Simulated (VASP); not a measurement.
# YNi2B2C (I4/mmm) in VASP: notebook

Runs on YNi2B2C. Level: PBEsol. Tasks: relaxation of shape and atoms at fixed volume, single point.

Everything below comes from runs of VASP 6.6.1. Logs are shortened: lines on timing, memory, paths and dates and some standing lists are left out, and cuts for length are marked.

## 1. The cell of the first run

The structure is tetragonal, space group I4/mmm (No. 139). The conventional cell has a = 3.613 Å, b = 3.613 Å, c = 10.671 Å, α = 90.00°, β = 90.00°, γ = 90.00°. Within 3.4 Å of Y (site symmetry 4/mmm) lie 4 C at 2.56 Å and 8 B at 2.98 Å and 8 Ni at 3.22 Å. Within 2.8 Å of Ni (site symmetry -4m2) lie 4 B at 2.14 Å and 4 Ni at 2.56 Å. Within 2.0 Å of B (site symmetry 4mm) lie 1 C at 1.53 Å. Within 2.0 Å of C (site symmetry 4/mmm) lie 2 B at 1.53 Å.

## 2. Relaxation of shape and atoms at fixed volume, PBEsol (11.61 Å³/atom)

The input, INCAR:

```
SYSTEM = YNi2B2C
  PREC = Accurate
  ENCUT = 600
  EDIFF = 1E-7
  ISMEAR = 0
  SIGMA = 0.1
  LREAL = .FALSE.
  LASPH = .TRUE.
  NELM = 120
  ALGO = Normal
  ISIF = 4
  LWAVE = .FALSE.
  LCHARG = .FALSE.
  GGA = PS
  IBRION = 2
  NSW = 50
  EDIFFG = -0.01
  GGA_COMPAT = .FALSE.
  NELMIN = 4
```

The input, KPOINTS:

```
Automatic mesh
0
G
  14 14 14
  0 0 0
```

The input, POSCAR:

```
YNi2B2C
1.0
   -1.8066947184      1.8066947184      5.3353746766
    1.8066947184     -1.8066947184      5.3353746766
    1.8066947184      1.8066947184     -5.3353746766
Y Ni B C
1 2 2 1
Direct
    0.5000000000      0.5000000000      0.0000000000
    0.7500000000      0.2500000000      0.5000000000
    0.2500000000      0.7500000000      0.5000000000
    0.1431786844      0.1431786844      0.0000000000
    0.8568213156      0.8568213156      0.0000000000
    0.0000000000      0.0000000000      0.0000000000
```

Potentials or basis: VASP PAW PBE potentials, release 64 (Y_sv, Ni, B, C).

The run is started by

```
cat potpaw_PBE.64/Y_sv/POTCAR potpaw_PBE.64/Ni/POTCAR potpaw_PBE.64/B/POTCAR potpaw_PBE.64/C/POTCAR > POTCAR
mpirun -np 1 vasp_std > vasp.out
```

OUTCAR:

```text
SYSTEM = YNi2B2C
   PREC = Accurate
   ENCUT = 600
   EDIFF = 1E-7
   ISMEAR = 0
   LREAL = .FALSE.
   LASPH = .TRUE.
   NELM = 120
   ISIF = 4
   GGA = PS
   IBRION = 2
   NSW = 50
   EDIFFG = -0.01
   NELMIN = 4

 ion  position               nearest neighbor table
   1  0.500  0.500  0.000-   6 2.56   6 2.56   6 2.56   6 2.56   4 2.98   4 2.98   5 2.98   4 2.98
                             5 2.98   4 2.98   5 2.98   5 2.98   2 3.22   2 3.22   3 3.22   3 3.22
   2  0.750  0.250  0.500-   5 2.14   4 2.14   5 2.14   4 2.14   3 2.56   3 2.56   3 2.56   3 2.56
                             1 3.22   1 3.22   1 3.22   1 3.22
   3  0.250  0.750  0.500-   5 2.14   4 2.14   5 2.14   4 2.14   2 2.56   2 2.56   2 2.56   2 2.56
                             1 3.22   1 3.22   1 3.22   1 3.22
   4  0.143  0.143  0.000-   6 1.53   3 2.14   2 2.14   2 2.14   3 2.14   1 2.98   1 2.98   1 2.98
                             1 2.98
   5  0.857  0.857  0.000-   6 1.53   3 2.14   2 2.14   2 2.14   3 2.14   1 2.98   1 2.98   1 2.98
                             1 2.98
   6  0.000  0.000  0.000-   4 1.53   5 1.53   1 2.56   1 2.56   1 2.56   1 2.56

  LATTYP: Found a body centered tetragonal cell.
 ALAT       =     3.6133894368
 C/A-ratio  =     2.9531135627

  Lattice vectors:

 A1 = (  -1.8066947184,   1.8066947184,   5.3353746766)
 A2 = (   1.8066947184,  -1.8066947184,   5.3353746766)
 A3 = (   1.8066947184,   1.8066947184,  -5.3353746766)

Analysis of symmetry for initial positions (statically):
=====================================================================
 Subroutine PRICEL returns:
 Original cell was already a primitive cell.

 Routine SETGRP: Setting up the symmetry group for a
 body centered tetragonal supercell.

 Subroutine GETGRP returns: Found 16 space group operations
 (whereof 16 operations were pure point group operations)
 out of a pool of 16 trial point group operations.

The static configuration has the point symmetry D_4h.

Analysis of symmetry for dynamics (positions and initial velocities):
=====================================================================
 Subroutine PRICEL returns:
 Original cell was already a primitive cell.

 Routine SETGRP: Setting up the symmetry group for a
 body centered tetragonal supercell.

 Subroutine GETGRP returns: Found 16 space group operations
 (whereof 16 operations were pure point group operations)
 out of a pool of 16 trial point group operations.

The dynamic configuration has the point symmetry D_4h.

 Subroutine INISYM returns: Found 16 space group operations
 (whereof 16 operations are pure point group operations),
 and found     1 'primitive' translations

----------------------------------------------------------------------------------------

                                     Primitive cell

  volume of cell :      69.6618

  direct lattice vectors                    reciprocal lattice vectors
    -1.806694718  1.806694718  5.335374677     0.000000000  0.276748471  0.093714131
     1.806694718 -1.806694718  5.335374677     0.276748471  0.000000000  0.093714131
     1.806694718  1.806694718 -5.335374677     0.276748471  0.276748471  0.000000000

  length of vectors
     5.915616160  5.915616160  5.915616160     0.292184966  0.292184966  0.391381440

  position of ions in fractional coordinates (direct lattice)
     0.500000000  0.500000000  0.000000000
     0.750000000  0.250000000  0.500000000
     0.250000000  0.750000000  0.500000000
     0.143178684  0.143178684  0.000000000
     0.856821316  0.856821316  0.000000000
     0.000000000  0.000000000  0.000000000

  ion indices of the primitive-cell ions
   primitive index   ion index
                 1           1
                 2           2
                 3           3
                 4           4
                 5           5
                 6           6

----------------------------------------------------------------------------------------

 KPOINTS: Automatic mesh

Automatic generation of k-mesh.
 Grid dimensions read from file:
 generate k-points for:   14   14   14

 Generating k-lattice:

  Cartesian coordinates                     Fractional coordinates (reciprocal lattice)
     0.000000000  0.019767748  0.006693866     0.071428571 -0.000000000  0.000000000
     0.019767748  0.000000000  0.006693866    -0.000000000  0.071428571  0.000000000
     0.019767748  0.019767748  0.000000000     0.000000000  0.000000000  0.071428571

  Length of vectors
     0.020870355  0.020870355  0.027955817

  Shift w.r.t. Gamma in fractional coordinates (k-lattice)
     0.000000000  0.000000000  0.000000000

 Subroutine IBZKPT returns following result:
 ===========================================

 Found    244 irreducible k-points:

 Following reciprocal coordinates:
            Coordinates               Weight
  0.000000  0.000000  0.000000      1.000000
  0.071429  0.000000  0.000000      8.000000
  0.142857  0.000000 -0.000000      8.000000
  0.214286  0.000000  0.000000      8.000000
  0.285714  0.000000 -0.000000      8.000000
  0.357143  0.000000 -0.000000      8.000000
[... 16 lines left out ...]
  0.214286  0.142857 -0.000000     16.000000
  0.285714  0.142857 -0.000000     16.000000
 [... further k-points ...]
   k-points           NKPTS =    244   k-points in BZ     NKDIM =    244   number of bands    NBANDS=     24
   number of dos      NEDOS =    301   number of ions     NIONS =      6
   total plane-waves  NPLWV = 110592
   dimension x,y,z NGX =    48 NGY =   48 NGZ =   48
   dimension x,y,z NGXF=    96 NGYF=   96 NGZF=   96
   ions per type =               1   2   2   1
   NGX,Y,Z   is equivalent  to a cutoff of  13.49, 13.49, 13.49 a.u.
   NGXF,Y,Z  is equivalent  to a cutoff of  26.98, 26.98, 26.98 a.u.
 SYSTEM =  YNi2B2C
   PREC   = accura    normal or accurate (medium, high low for compatibility)
   ISTART =      0    job   : 0-new  1-cont  2-samecut
   ICHARG =      2    charge: 1-file 2-atom 10-const
   ISPIN  =      1    spin polarized calculation?
   LNONCOLLINEAR =      F non collinear calculations
   LSORBIT =      F    spin-orbit coupling
   LASPH  =      T    aspherical Exc in radial PAW
   ENCUT  =  600.0 eV  44.10 Ry    6.64 a.u.  11.81 11.81 11.81*2*pi/ulx,y,z
   NELM   =    120;   NELMIN=  4; NELMDL= -5     # of ELM steps
   EDIFF  = 0.1E-06   stopping-criterion for ELM
   LREAL  =      F    real-space projection
   EDIFFG = -.1E-01   stopping-criterion for IOM
   NSW    =     50    number of steps for IOM
   IBRION =      2    ionic relax: 0-MD 1-quasi-New 2-CG
   NFREE  =      1    steps in history (QN), initial steepest desc. (CG)
   ISIF   =      4    stress and relaxation
   ISYM   =      2    0-nonsym 1-usesym 2-fastsym
   POTIM  = 0.5000    time-step for ionic-motion
   TEBEG  =    0.0;   TEEND  =   0.0 temperature during run
   PSTRESS=    0.0 pullay stress
   NELECT =      41.0000    total number of electrons
   NUPDOWN=      -1.0000    fix difference up-down
   EMIN   =  10.00;   EMAX   =-10.00  energy-range for DOS
   EFERMI =   0.00;   METHOD = LEGACY
   ISMEAR =     0;   SIGMA  =   0.10  broadening in eV -4-tet -1-fermi 0-gaus
   EFERMI_NEDOS =   21; number of points for ismear=-14 and -15
   IALGO  =     38    algorithm
   IMIX   =      4    mixing-type and parameters
     AMIX     =   0.40;   BMIX     =  1.00
     AMIX_MAG =   1.60;   BMIX_MAG =  1.00
  volume/ion in A,a.u.               =      11.61        78.35
  Fermi-wavevector in a.u.,A,eV,Ry     =   1.371949  2.592608 25.609484  1.882244
  Thomas-Fermi vector in A             =   2.497600
   LORBIT       =      0    0 simple, 1 ext, 2 COOP (PROOUT), +10 PAW based schemes
   GGA     = PS    functional components
   LHFCALC =     F    Hartree Fock is set to
   AEXX    =    0.0000 exact exchange contribution
   IVDW    =     0    specifies the selected vdW correction
   LEPSILON=     F    determine dielectric tensor
   LRPA    =     F    only Hartree local field effects (RPA)
 conjugate gradient relaxation of ions
 non-spin polarized calculation
 Gauss-broadening in eV      SIGMA  =   0.10
  energy-cutoff  :      600.00
  volume of cell :       69.66
 maximum number of plane-waves:      2349
   NGX = 23   NGY = 23   NGZ = 23

--------------------------------------- Ionic step        1  -------------------------------------------

 number of electron      40.9999997 magnetization

 Free energy of the ion-electron system (eV)
  ---------------------------------------------------
  ext. energy  EPLUGINS =         0.00000000
  ---------------------------------------------------
  free energy    TOTEN  =       -45.83752084 eV

  energy without entropy =      -45.81888428  energy(sigma->0) =      -45.82820256

------------------------ aborting loop because EDIFF is reached ----------------------------------------

  FORCE on cell =-STRESS in cart. coord.  units (eV):
  Direction    XX          YY          ZZ          XY          YZ          ZX
  --------------------------------------------------------------------------------------
  -------------------------------------------------------------------------------------
  Total       -6.6350067     -6.6350067     -7.2341327      0.0000000     -0.0000000      0.0000000
  in kB     -152.6010365   -152.6010365   -166.3805638      0.0000000     -0.0000000      0.0000000
  external PRESSURE =    -157.1942123 kB  Pullay stress =       0.0000000 kB
[... 65 lines left out ...]
  energy  without entropy=      -45.8199553986  energy(sigma->0) =      -45.82925635

--------------------------------------- Ionic step        3  -------------------------------------------

 number of electron      40.9999996 magnetization

 Free energy of the ion-electron system (eV)
  ---------------------------------------------------
  ext. energy  EPLUGINS =         0.00000000
  ---------------------------------------------------
  free energy    TOTEN  =       -45.83928960 eV

  energy without entropy =      -45.82068106  energy(sigma->0) =      -45.82998533

 E-fermi :   6.4640     XC(G=0): -11.8824

 val. band max:        6.4601968768   @ k =   0.5000   0.1429   0.0714
 cond. band min:       6.4666553610   @ k =   0.2857   0.2857   0.0714
 fundamental gap:      0.0064584842
 Fermi energy:         6.4640104198

 k-point     1 :       0.0000    0.0000    0.0000
  band No.  band energies     occupation
      1     -35.8688      2.00000
      2     -15.9224      2.00000
      3     -15.8235      2.00000
      4     -15.8235      2.00000
      5      -6.8068      2.00000
      6      -1.9698      2.00000
[... 637 lines left out ...]
     23       8.9223      0.00000
     24       9.4210      0.00000

 [... further k-points ...]

------------------------ aborting loop because EDIFF is reached ----------------------------------------

  FORCE on cell =-STRESS in cart. coord.  units (eV):
  Direction    XX          YY          ZZ          XY          YZ          ZX
  --------------------------------------------------------------------------------------
  -------------------------------------------------------------------------------------
  Total       -6.7378466     -6.7378466     -6.6942005      0.0000000     -0.0000000     -0.0000000
  in kB     -154.9662908   -154.9662908   -153.9624563      0.0000000     -0.0000000     -0.0000000
  external PRESSURE =    -154.6316793 kB  Pullay stress =       0.0000000 kB
[... 21 lines left out ...]
  FREE ENERGIE OF THE ION-ELECTRON SYSTEM (eV)
  ---------------------------------------------------
  free  energy   TOTEN  =       -45.8392896001 eV

  energy  without entropy=      -45.8206810602  energy(sigma->0) =      -45.82998533

 reached required accuracy - stopping structural energy minimisation
```

It took 39 min on 1 thread of Intel Xeon Platinum 8488C (Sapphire Rapids), shared host; peak memory 0.81 GiB.

Results:

```
Free energy                  : -45.8393 eV
Energy gained by relaxing    : 0.3 meV/atom
Ionic steps                  : 3
Pressure after relaxing      : -15.5 GPa
Largest force after relaxing : 0.008 eV/Å
Band gap on the k mesh       : zero (an odd number of electrons rules out a gap without spin polarisation)
```

Forces in eV/Å, atoms in the order of the input:
```
Y    0.000  0.000  0.000
Ni   0.000  0.000  0.000
Ni   0.000  0.000  0.000
B    0.000  0.000 -0.008
B    0.000  0.000  0.008
C    0.000  0.000  0.000
```

The path:
```
step  energy change (eV)  largest force (eV/Å)  pressure (GPa)  volume (Å³)
   1              0.0000                0.1992          -15.72        69.66
   2             -0.0010                0.1192          -15.30        69.66
   3             -0.0018                0.0077          -15.46        69.66
```

Final structure:
```
Y Ni B C
1.0
    -1.80847    1.80847    5.32491
     1.80847   -1.80847    5.32491
     1.80847    1.80847   -5.32491
Y Ni B C
1 2 2 1
Cartesian
  0.0000 0.0000 5.3249
  0.0000 1.8085 2.6625
  1.8085 0.0000 2.6625
  0.0000 0.0000 1.5190
  0.0000 0.0000 9.1308
  0.0000 0.0000 0.0000
```

Levels at points of the mesh, in eV from the Fermi level:
| k point | band 16 | band 17 | band 18 | band 19 | band 20 | band 21 | band 22 | band 23 | band 24 |
| --- | --- | --- | --- | --- | --- | --- | --- | --- | --- |
| (0.00, 0.00, 0.00) | -1.15 | -1.15 | -1.07 | -0.64 | -0.64 | -0.51 | -0.38 | 0.24 | 3.58 |
| (0.50, 0.00, 0.00) | -2.15 | -1.91 | -1.90 | -1.86 | -1.58 | 0.72 | 1.39 | 2.55 | 3.21 |
| (0.50, 0.50, 0.00) | -2.27 | -1.82 | -1.50 | -1.36 | -1.36 | -0.95 | -0.03 | 1.58 | 3.37 |
| (0.50, 0.50, 0.50) | -1.78 | -1.25 | -1.25 | -1.07 | -0.51 | 0.35 | 2.30 | 2.30 | 2.39 |

Caveat: the PAW data sets were made with another functional, which shifts forces and pressure a little; an odd number of electrons without spin polarisation forces a metal; a magnetic or distorted state may lie lower. Spin polarisation is off, so any magnetic state and its effect on volume and gap are missing.

## 3. Single point, PBEsol (10.24 Å³/atom)

This run uses another cell than the first one, of 10.24 Å³/atom.

The input, INCAR:

```
SYSTEM = YNi2B2C
PREC     = Accurate       ! precision mode
ENCUT    = 600            ! plane-wave cutoff, eV
EDIFF    = 1E-6           ! SCF threshold, eV
ISMEAR   = 0              ! smearing method
SIGMA    = 0.1            ! smearing width, eV
LREAL    = .FALSE.        ! projectors in reciprocal space
LASPH    = .TRUE.         ! aspherical terms in the spheres
NELM     = 120            ! most SCF steps
ALGO     = Normal         ! electronic algorithm
ISIF     = 2              ! what is computed and relaxed
LWAVE    = .FALSE.        ! write WAVECAR
LCHARG   = .TRUE.         ! write CHGCAR
GGA      = PS             ! functional
LELF     = .TRUE.         ! ELF
LVHAR    = .TRUE.       
NBANDS   = 30             ! bands
GGA_COMPAT= .FALSE.
```

The input, KPOINTS:

```
regular mesh
0
G
  14 14 14
  0 0 0
```

The input, POSCAR:

```
YNi2B2C
1.0
   -1.7338496302      1.7338496302      5.1084678195
    1.7338496302     -1.7338496302      5.1084678195
    1.7338496302      1.7338496302     -5.1084678195
Y Ni B C
1 2 2 1
Direct
    0.5000000000      0.5000000000      0.0000000000
    0.7500000000      0.2500000000      0.5000000000
    0.2500000000      0.7500000000      0.5000000000
    0.1451254723      0.1451254723      0.0000000000
    0.8548745277      0.8548745277      0.0000000000
    0.0000000000      0.0000000000      0.0000000000
```

Potentials or basis: VASP PAW PBE potentials, release 64 (Y_sv, Ni, B, C).

The run is started by

```
cat potpaw_PBE.64/Y_sv/POTCAR potpaw_PBE.64/Ni/POTCAR potpaw_PBE.64/B/POTCAR potpaw_PBE.64/C/POTCAR > POTCAR
mpirun -np 1 vasp_std > vasp.out
```

Run time: 33 min. Hardware: 1 thread of AMD EPYC 9755, shared host; peak memory 0.76 GiB.

Results (log left out):

```yaml
Free_energy: -46.1300 eV
Pressure: 6.6 GPa
Largest_force: 0.028 eV/Å
Band_gap_on_the_k_mesh: zero (an odd number of electrons rules out a gap without spin polarisation)
```

Forces in eV/Å, atoms in the order of the input:
```
Y    0.000  0.000  0.000
Ni   0.000  0.000  0.000
Ni   0.000  0.000  0.000
B    0.000  0.000  0.028
B    0.000  0.000 -0.028
C    0.000  0.000  0.000
```

Stress tensor (GPa, compression positive):
```
6.71 0.00 0.00
0.00 6.71 0.00
0.00 0.00 6.42
```

Levels at points of the mesh, in eV from the Fermi level:
```tsv
k point	band 18	band 19	band 20	band 21	band 22	band 23
(0.00, 0.00, 0.00)	-1.16	-0.85	-0.85	-0.61	-0.60	0.49
(0.50, 0.00, 0.00)	-2.25	-2.24	-1.79	0.91	1.55	2.79
(0.50, 0.50, 0.00)	-1.83	-1.62	-1.62	-1.01	-0.04	1.80
(0.50, 0.50, 0.50)	-1.41	-1.29	-0.60	0.31	2.31	2.31
```

Caveat: the cell stands under pressure; the PAW data sets were made with another functional, which shifts forces and pressure a little; an odd number of electrons without spin polarisation forces a metal; a magnetic or distorted state may lie lower.
